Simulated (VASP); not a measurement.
# NaAu2 (Fd-3m) in VASP: further runs

Runs on NaAu2. Level: r2SCAN. Tasks: single point.

Program: VASP 6.6.1. These are calculated values, not measurements. Logs are shortened: lines on timing, memory, paths and dates and some standing lists are left out, and cuts for length are marked.

## (1) The cell of the first run

Symmetry: Fd-3m, No. 227, cubic system. Conventional cell: a = 7.899 Å, b = 7.899 Å, c = 7.899 Å, α = 90.00°, β = 90.00°, γ = 90.00°. Within 4.3 Å of Na (site symmetry -43m) lie 12 Au at 3.27 Å and 4 Na at 3.42 Å. Within 3.7 Å of Au (site symmetry -3m) lie 6 Au at 2.79 Å and 6 Na at 3.27 Å.

## (2) Single point, r2SCAN

The input, POSCAR:

```
NaAu2
1.0
    0.0000000000      3.9496880200      3.9496880200
    3.9496880200      0.0000000000      3.9496880200
    3.9496880200      3.9496880200      0.0000000000
Na Au
2 4
Direct
    0.0000000000      0.0000000000      0.0000000000
    0.2500000000      0.2500000000      0.2500000000
    0.6250000000      0.6250000000      0.6250000000
    0.1250000000      0.6250000000      0.6250000000
    0.6250000000      0.6250000000      0.1250000000
    0.6250000000      0.1250000000      0.6250000000
```

The input, INCAR.step1:

```
SYSTEM = NaAu2
PREC = Accurate ; ENCUT = 520
ISMEAR = -1 ; SIGMA = 0.1
LREAL = .FALSE. ; LASPH = .TRUE.
NELM = 100 ; NBANDS = 38
GGA = PE ; ALGO = Normal
EDIFF = 1E-4 ; LWAVE = .TRUE.
LCHARG = .FALSE.
```

The input, INCAR.step2:

```
SYSTEM = NaAu2
PREC = Accurate ; ENCUT = 520
EDIFF = 1E-6 ; ISMEAR = -1
SIGMA = 0.1 ; LREAL = .FALSE.
LASPH = .TRUE. ; NELM = 100
ALGO = Normal ; ISIF = 2
LWAVE = .FALSE. ; LCHARG = .FALSE.
METAGGA = R2SCAN ; LMIXTAU = .TRUE.
NBANDS = 38 ; ISTART = 1
```

The input, KPOINTS:

```
regular mesh
0
G
  8 8 8
  0 0 0
```

Potentials or basis: VASP PAW PBE potentials, release 64 (Na_pv, Au).

The run is started by

```sh
$ cat potpaw_PBE.64/Na_pv/POTCAR potpaw_PBE.64/Au/POTCAR > POTCAR
$ cp INCAR.step1 INCAR
$ mpirun -np 1 vasp_std > vasp.out
$ cp INCAR.step2 INCAR
$ mpirun -np 1 vasp_std > vasp.out
```

OUTCAR:

```text
SYSTEM = NaAu2
   PREC = Accurate
   ENCUT = 520
   EDIFF = 1E-6
   ISMEAR = -1
   LREAL = .FALSE.
   LASPH = .TRUE.
   NELM = 100
   ISIF = 2
   METAGGA = R2SCAN
   ISTART = 1

 ion  position               nearest neighbor table
   1  0.000  0.000  0.000-
   2  0.250  0.250  0.250-
   3  0.625  0.625  0.625-   4 2.79   5 2.79   6 2.79   5 2.79   6 2.79   4 2.79
   4  0.125  0.625  0.625-   3 2.79   5 2.79   6 2.79   3 2.79   5 2.79   6 2.79
   5  0.625  0.625  0.125-   3 2.79   3 2.79   4 2.79   6 2.79   6 2.79   4 2.79
   6  0.625  0.125  0.625-   3 2.79   5 2.79   3 2.79   4 2.79   5 2.79   4 2.79

  LATTYP: Found a face centered cubic cell.
 ALAT       =     7.8993760400

  Lattice vectors:

 A1 = (   0.0000000000,   3.9496880200,   3.9496880200)
 A2 = (   3.9496880200,   0.0000000000,   3.9496880200)
 A3 = (   3.9496880200,   3.9496880200,   0.0000000000)

Analysis of symmetry for initial positions (statically):
=====================================================================
 Subroutine PRICEL returns:
 Original cell was already a primitive cell.

 Routine SETGRP: Setting up the symmetry group for a
 face centered cubic supercell.

 Subroutine GETGRP returns: Found 48 space group operations
 (whereof 24 operations were pure point group operations)
 out of a pool of 48 trial point group operations.

The static configuration has the point symmetry T_d .
 The point group associated with its full space group is O_h .

Analysis of symmetry for dynamics (positions and initial velocities):
=====================================================================
 Subroutine PRICEL returns:
 Original cell was already a primitive cell.

 Routine SETGRP: Setting up the symmetry group for a
 face centered cubic supercell.

 Subroutine GETGRP returns: Found 48 space group operations
 (whereof 24 operations were pure point group operations)
 out of a pool of 48 trial point group operations.

The dynamic configuration has the point symmetry T_d .
 The point group associated with its full space group is O_h .

 Subroutine INISYM returns: Found 48 space group operations
 (whereof 24 operations are pure point group operations),
 and found     1 'primitive' translations

----------------------------------------------------------------------------------------

                                     Primitive cell

  volume of cell :     123.2305

  direct lattice vectors                    reciprocal lattice vectors
     0.000000000  3.949688020  3.949688020    -0.126592277  0.126592277  0.126592277
     3.949688020  0.000000000  3.949688020     0.126592277 -0.126592277  0.126592277
     3.949688020  3.949688020  0.000000000     0.126592277  0.126592277 -0.126592277

  length of vectors
     5.585702365  5.585702365  5.585702365     0.219264256  0.219264256  0.219264256

  position of ions in fractional coordinates (direct lattice)
     0.000000000  0.000000000  0.000000000
     0.250000000  0.250000000  0.250000000
     0.625000000  0.625000000  0.625000000
     0.125000000  0.625000000  0.625000000
     0.625000000  0.625000000  0.125000000
     0.625000000  0.125000000  0.625000000

  ion indices of the primitive-cell ions
   primitive index   ion index
                 1           1
                 2           2
                 3           3
                 4           4
                 5           5
                 6           6

----------------------------------------------------------------------------------------

 KPOINTS: regular mesh

Automatic generation of k-mesh.
 Grid dimensions read from file:
 generate k-points for:    8    8    8

 Generating k-lattice:

  Cartesian coordinates                     Fractional coordinates (reciprocal lattice)
    -0.015824035  0.015824035  0.015824035     0.125000000  0.000000000  0.000000000
     0.015824035 -0.015824035  0.015824035     0.000000000  0.125000000  0.000000000
     0.015824035  0.015824035 -0.015824035     0.000000000  0.000000000  0.125000000

  Length of vectors
     0.027408032  0.027408032  0.027408032

  Shift w.r.t. Gamma in fractional coordinates (k-lattice)
     0.000000000  0.000000000  0.000000000

 Subroutine IBZKPT returns following result:
 ===========================================

 Found     29 irreducible k-points:

 Following reciprocal coordinates:
            Coordinates               Weight
  0.000000  0.000000  0.000000      1.000000
  0.125000  0.000000  0.000000      8.000000
  0.250000  0.000000  0.000000      8.000000
  0.375000  0.000000  0.000000      8.000000
  0.500000  0.000000  0.000000      4.000000
  0.125000  0.125000  0.000000      6.000000
[... 16 lines left out ...]
  0.500000  0.250000  0.125000     48.000000
 -0.375000  0.250000  0.125000     24.000000
 [... further k-points ...]
   k-points           NKPTS =     29   k-points in BZ     NKDIM =     29   number of bands    NBANDS=     38
   number of dos      NEDOS =    301   number of ions     NIONS =      6
   total plane-waves  NPLWV =  74088
   dimension x,y,z NGX =    42 NGY =   42 NGZ =   42
   dimension x,y,z NGXF=    84 NGYF=   84 NGZF=   84
   ions per type =               2   4
   NGX,Y,Z   is equivalent  to a cutoff of  12.50, 12.50, 12.50 a.u.
   NGXF,Y,Z  is equivalent  to a cutoff of  25.00, 25.00, 25.00 a.u.
 SYSTEM =  NaAu2
   PREC   = accura    normal or accurate (medium, high low for compatibility)
   ISTART =      1    job   : 0-new  1-cont  2-samecut
   ICHARG =      0    charge: 1-file 2-atom 10-const
   ISPIN  =      1    spin polarized calculation?
   LNONCOLLINEAR =      F non collinear calculations
   LSORBIT =      F    spin-orbit coupling
   LASPH  =      T    aspherical Exc in radial PAW
   ENCUT  =  520.0 eV  38.22 Ry    6.18 a.u.  10.39 10.39 10.39*2*pi/ulx,y,z
   NELM   =    100;   NELMIN=  2; NELMDL=  0     # of ELM steps
   EDIFF  = 0.1E-05   stopping-criterion for ELM
   LREAL  =      F    real-space projection
   EDIFFG = 0.1E-04   stopping-criterion for IOM
   NSW    =      0    number of steps for IOM
   IBRION =     -1    ionic relax: 0-MD 1-quasi-New 2-CG
   NFREE  =      0    steps in history (QN), initial steepest desc. (CG)
   ISIF   =      2    stress and relaxation
   ISYM   =      2    0-nonsym 1-usesym 2-fastsym
   POTIM  = 0.5000    time-step for ionic-motion
   TEBEG  =    0.0;   TEEND  =   0.0 temperature during run
   PSTRESS=    0.0 pullay stress
   NELECT =      58.0000    total number of electrons
   NUPDOWN=      -1.0000    fix difference up-down
   EMIN   =  10.00;   EMAX   =-10.00  energy-range for DOS
   EFERMI =   0.00;   METHOD = LEGACY
   ISMEAR =    -1;   SIGMA  =   0.10  broadening in eV -4-tet -1-fermi 0-gaus
   EFERMI_NEDOS =   21; number of points for ismear=-14 and -15
   IALGO  =     38    algorithm
   IMIX   =      4    mixing-type and parameters
     AMIX     =   0.40;   BMIX     =  1.00
     AMIX_MAG =   1.60;   BMIX_MAG =  1.00
  volume/ion in A,a.u.               =      20.54       138.60
  Fermi-wavevector in a.u.,A,eV,Ry     =   1.273439  2.406450 22.063834  1.621646
  Thomas-Fermi vector in A             =   2.406262
   LORBIT       =      0    0 simple, 1 ext, 2 COOP (PROOUT), +10 PAW based schemes
   METAGGA = R2SCAN    functional components
   LHFCALC =     F    Hartree Fock is set to
   AEXX    =    0.0000 exact exchange contribution
   IVDW    =     0    specifies the selected vdW correction
   LEPSILON=     F    determine dielectric tensor
   LRPA    =     F    only Hartree local field effects (RPA)
 non-spin polarized calculation
  energy-cutoff  :      520.00
  volume of cell :      123.23
 maximum number of plane-waves:      3341
 NGX is ok and might be reduce to    42
   NGX = 21   NGY = 21   NGZ = 21

 number of electron      57.9999986 magnetization

 Free energy of the ion-electron system (eV)
  ---------------------------------------------------
  ext. energy  EPLUGINS =         0.00000000
  ---------------------------------------------------
  free energy    TOTEN  =      -211.89104652 eV

  energy without entropy =     -211.84730260  energy(sigma->0) =     -211.86917456

 E-fermi :   5.2917     XC(G=0): -11.0471

 val. band max:        5.2382518955   @ k =  -0.2500   0.3750   0.1250
 cond. band min:       5.3236408423   @ k =  -0.1250   0.1250   0.0000
 fundamental gap:      0.0853889469
 Fermi energy:         5.2916983201

 k-point     1 :       0.0000    0.0000    0.0000
  band No.  band energies     occupation
      1     -19.9272      2.00000
      2     -19.9267      2.00000
      3     -19.9267      2.00000
      4     -19.9048      2.00000
      5     -19.9044      2.00000
      6     -19.9044      2.00000
[... 30 lines left out ...]
     37      11.1994      0.00000
     38      12.9900      0.00000

 k-point     2 :       0.1250    0.0000    0.0000
  band No.  band energies     occupation
      1     -19.9275      2.00000
      2     -19.9271      2.00000
      3     -19.9266      2.00000
      4     -19.9048      2.00000
      5     -19.9044      2.00000
      6     -19.9040      2.00000
[... 30 lines left out ...]
     37      11.6148      0.00000
     38      12.3766      0.00000

 k-point     3 :       0.2500    0.0000    0.0000
  band No.  band energies     occupation
      1     -19.9283      2.00000
      2     -19.9279      2.00000
      3     -19.9266      2.00000
      4     -19.9052      2.00000
      5     -19.9036      2.00000
      6     -19.9032      2.00000
[... 30 lines left out ...]
     37      11.9327      0.00000
     38      13.2238      0.00000

 k-point     4 :       0.3750    0.0000    0.0000
  band No.  band energies     occupation
      1     -19.9290      2.00000
      2     -19.9286      2.00000
      3     -19.9268      2.00000
      4     -19.9053      2.00000
      5     -19.9028      2.00000
      6     -19.9025      2.00000
[... 30 lines left out ...]
     37      12.3029      0.00000
     38      14.1904      0.00000
[... 703 lines left out ...]
      4     -19.9081      2.00000
      5     -19.9023      2.00000
      6     -19.9015      2.00000
[... 30 lines left out ...]
     37      12.9905      0.00000
     38      13.2011      0.00000

 k-point    23 :       0.5000    0.2500    0.1250
  band No.  band energies     occupation
      1     -19.9315      2.00000
      2     -19.9297      2.00000
      3     -19.9226      2.00000
      4     -19.9093      2.00000
      5     -19.9016      2.00000
      6     -19.9005      2.00000
[... 30 lines left out ...]
     37      12.6233      0.00000
     38      14.2130      0.00000

 k-point    24 :      -0.3750    0.2500    0.1250
  band No.  band energies     occupation
      1     -19.9320      2.00000
      2     -19.9300      2.00000
      3     -19.9221      2.00000
      4     -19.9097      2.00000
      5     -19.9014      2.00000
      6     -19.9001      2.00000
[... 30 lines left out ...]
     37      12.7156      0.00000
     38      13.8897      0.00000

 [... further k-points ...]

------------------------ aborting loop because EDIFF is reached ----------------------------------------

  FORCE on cell =-STRESS in cart. coord.  units (eV):
  Direction    XX          YY          ZZ          XY          YZ          ZX
  --------------------------------------------------------------------------------------
  -------------------------------------------------------------------------------------
  Total       -1.1546805     -1.1546805     -1.1546805     -0.0000000     -0.0000000      0.0000000
  in kB      -15.0125357    -15.0125357    -15.0125357     -0.0000000     -0.0000000      0.0000000
  external PRESSURE =     -15.0125357 kB  Pullay stress =       0.0000000 kB

 VOLUME and BASIS-vectors are now :
 -----------------------------------------------------------------------------
  energy-cutoff  :      520.00
  volume of cell :      123.23
      direct lattice vectors                 reciprocal lattice vectors
     0.000000000  3.949688020  3.949688020    -0.126592277  0.126592277  0.126592277
     3.949688020  0.000000000  3.949688020     0.126592277 -0.126592277  0.126592277
     3.949688020  3.949688020  0.000000000     0.126592277  0.126592277 -0.126592277

 POSITION                                       TOTAL-FORCE (eV/Angst)
 -----------------------------------------------------------------------------------
      0.00000      0.00000      0.00000        -0.000000     -0.000000     -0.000000
      1.97484      1.97484      1.97484         0.000000      0.000000      0.000000
      4.93711      4.93711      4.93711        -0.000000      0.000000     -0.000000
      4.93711      2.96227      2.96227        -0.000000      0.000000      0.000000
      2.96227      2.96227      4.93711        -0.000000      0.000000     -0.000000
      2.96227      4.93711      2.96227        -0.000000      0.000000      0.000000
 -----------------------------------------------------------------------------------
    total drift:                                0.000000      0.000000      0.000000

  FREE ENERGIE OF THE ION-ELECTRON SYSTEM (eV)
  ---------------------------------------------------
  free  energy   TOTEN  =      -211.8910465212 eV

  energy  without entropy=     -211.8473026044  energy(sigma->0) =     -211.86917456
```

It took 7 min on 1 thread of AMD EPYC 9R14 (Zen 4), shared host; peak memory 0.32 GiB.

What came out:

```
Free energy            : -211.8910 eV
Pressure               : -1.5 GPa
Band gap on the k mesh : zero (bands 29 and 30 overlap by 2.18 eV)
```

Caveat: the PAW data sets were made with another functional, which shifts forces and pressure a little; spin-orbit coupling is left out, which moves the levels of the heavy elements.

## (3) Single point, r2SCAN

This run uses another cell than the first one, of 20.94 Å³/atom.

POSCAR, as its differences from that of step 2:

```diff
@@ -2,5 +2,5 @@
 1.0
-    0.0000000000      3.9496880200      3.9496880200
-    3.9496880200      0.0000000000      3.9496880200
-    3.9496880200      3.9496880200      0.0000000000
+    0.0000000000      3.9753360700      3.9753360700
+    3.9753360700      0.0000000000      3.9753360700
+    3.9753360700      3.9753360700      0.0000000000
 Na Au
```

The input, INCAR.step1:

```
  PREC = Accurate
  ENCUT = 520
  ISMEAR = -1
  SIGMA = 0.1
  LREAL = F
  LASPH = T
  NELM = 100
  NBANDS = 38
  GGA = PE
  ALGO = Normal
  EDIFF = 1E-4
  LWAVE = T
  LCHARG = F
```

The input, INCAR.step2:

```
  PREC = Accurate
  ENCUT = 520
  EDIFF = 1E-6
  ISMEAR = -1
  SIGMA = 0.1
  LREAL = F
  LASPH = T
  NELM = 100
  ALGO = Normal
  ISIF = 2
  LWAVE = F
  LCHARG = T
  METAGGA = R2SCAN
  LMIXTAU = T
  LELF = T
  LVHAR = T
  NBANDS = 38
  ISTART = 1
```

The input, KPOINTS:

```
Automatic mesh
0
Gamma
  8 8 8
```

Potentials or basis: VASP PAW PBE potentials, release 64 (Na_pv, Au).

The run is started by

```sh
$ cat potpaw_PBE.64/Na_pv/POTCAR potpaw_PBE.64/Au/POTCAR > POTCAR
$ cp INCAR.step1 INCAR
$ mpirun -np 1 vasp_std > vasp.out
$ cp INCAR.step2 INCAR
$ mpirun -np 1 vasp_std > vasp.out
```

It took 7.6 min on 1 thread of AMD EPYC 9R14 (Zen 4), shared host; peak memory 0.32 GiB.

The run converged. Its results:

| Quantity | Value |
| --- | --- |
| Free energy | -211.8580 eV |
| Pressure | -2.9 GPa |
| Band gap on the k mesh | zero (bands 29 and 30 overlap by 2.20 eV) |

Levels at points of the mesh, in eV from the Fermi level:
| k point | band 25 | band 26 | band 27 | band 28 | band 29 | band 30 | band 31 | band 32 | band 33 | band 34 |
| --- | --- | --- | --- | --- | --- | --- | --- | --- | --- | --- |
| (0.00, 0.00, 0.00) | -1.61 | -1.61 | -1.61 | 0.29 | 1.18 | 1.18 | 1.18 | 3.33 | 3.33 | 3.56 |
| (0.50, 0.00, 0.00) | -3.20 | -3.09 | -3.09 | -1.62 | 0.66 | 1.96 | 1.96 | 2.05 | 2.05 | 5.87 |
| (0.50, 0.50, 0.00) | -3.21 | -3.21 | -3.13 | -3.13 | 0.50 | 0.50 | 0.96 | 0.96 | 7.35 | 7.35 |

Caveat: the PAW data sets were made with another functional, which shifts forces and pressure a little; spin-orbit coupling is left out, which moves the levels of the heavy elements.

(Continued in part 2 of 2.)
